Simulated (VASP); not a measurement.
Set up this calculation in VASP 6.6.1, as the native input.

| Item | Value |
| --- | --- |
| Task | single point |
| Functional | r2SCAN |
| Dispersion | D3(BJ) |
| Potentials or basis | VASP PAW PBE potentials, release 64 (Ga_d, N) |
| Cutoff | 520 eV |
| k mesh | 10 × 10 × 5 |
| Occupations | fermi-dirac, width 0.05 eV |
| Spin | no spin polarisation |
| Dipole correction | no |
| Further INCAR settings | ALGO = Normal; EDIFF = 1e-06; NBANDS = 26 |

GaN:

```
Ga N
1.0
     3.17373    0.00000    0.00000
    -1.58686    2.74853    0.00000
     0.00000    0.00000    5.16878
Ga N
2 2
Cartesian
  1.5869 0.9162 2.5799
  0.0000 1.8324 -0.0044
  1.5869 0.9162 4.5271
  0.0000 1.8324 1.9427
```

One way to write it, as run:

POSCAR

```
GaN
1.0
    3.1737287869      0.0000000000      0.0000000000
   -1.5868643934      2.7485297542      0.0000000000
    0.0000000000      0.0000000000      5.1687804693
Ga N
2 2
Direct
    0.6666666667      0.3333333333      0.4991403188
    0.3333333333      0.6666666667     -0.0008596812
    0.6666666667      0.3333333333      0.8758596812
    0.3333333333      0.6666666667      0.3758596812
```

INCAR.step1

```
ALGO     = Normal         # electronic algorithm
EDIFF    = 1E-4           # SCF threshold, eV
ENCUT    = 520            # plane-wave cutoff, eV
GGA      = PE             # functional
ISMEAR   = -1             # smearing method
LASPH    = T              # aspherical terms in the spheres
LCHARG   = F              # write CHGCAR
LREAL    = F              # projectors in reciprocal space
LWAVE    = T              # write WAVECAR
NBANDS   = 26             # bands
NELM     = 100            # most SCF steps
PREC     = Accurate       # precision mode
SIGMA    = 0.05           # smearing width, eV
```

INCAR.step2

```
ALGO     = Normal         # electronic algorithm
EDIFF    = 1E-6           # SCF threshold, eV
ENCUT    = 520            # plane-wave cutoff, eV
ISIF     = 2              # what is computed and relaxed
ISMEAR   = -1             # smearing method
ISTART   = 1            
IVDW     = 12             # dispersion correction
LASPH    = T              # aspherical terms in the spheres
LCHARG   = F              # write CHGCAR
LMIXTAU  = T            
LREAL    = F              # projectors in reciprocal space
LWAVE    = F              # write WAVECAR
METAGGA  = R2SCAN         # meta-GGA
NBANDS   = 26             # bands
NELM     = 100            # most SCF steps
PREC     = Accurate       # precision mode
SIGMA    = 0.05           # smearing width, eV
VDW_A1   = 0.49484001   
VDW_A2   = 5.73083694   
VDW_S6   = 1.0          
VDW_S8   = 0.78981345
```

KPOINTS

```
k-points
0
Gamma
  10 10 5
```

Potentials or basis: VASP PAW PBE potentials, release 64 (Ga_d, N).

Run with:

```bash
$ cat potpaw_PBE.64/Ga_d/POTCAR potpaw_PBE.64/N/POTCAR > POTCAR
$ cp INCAR.step1 INCAR
$ mpirun -np 1 vasp_std > vasp.out
$ cp INCAR.step2 INCAR
$ mpirun -np 1 vasp_std > vasp.out
```

Results of the run:

The pressure is 1.1 GPa and the largest force is 0.004 eV/Å. The band gap on the k mesh is 2.40 eV, direct and the dispersion energy per atom is -0.122 eV.

Caveat: the PAW data sets were made with another functional, which shifts forces and pressure a little.

Run time: 58 s on 1 thread of Intel(R) Xeon(R) 6975P-C (Granite Rapids), with other jobs on the host, peak memory 0.2 GiB.
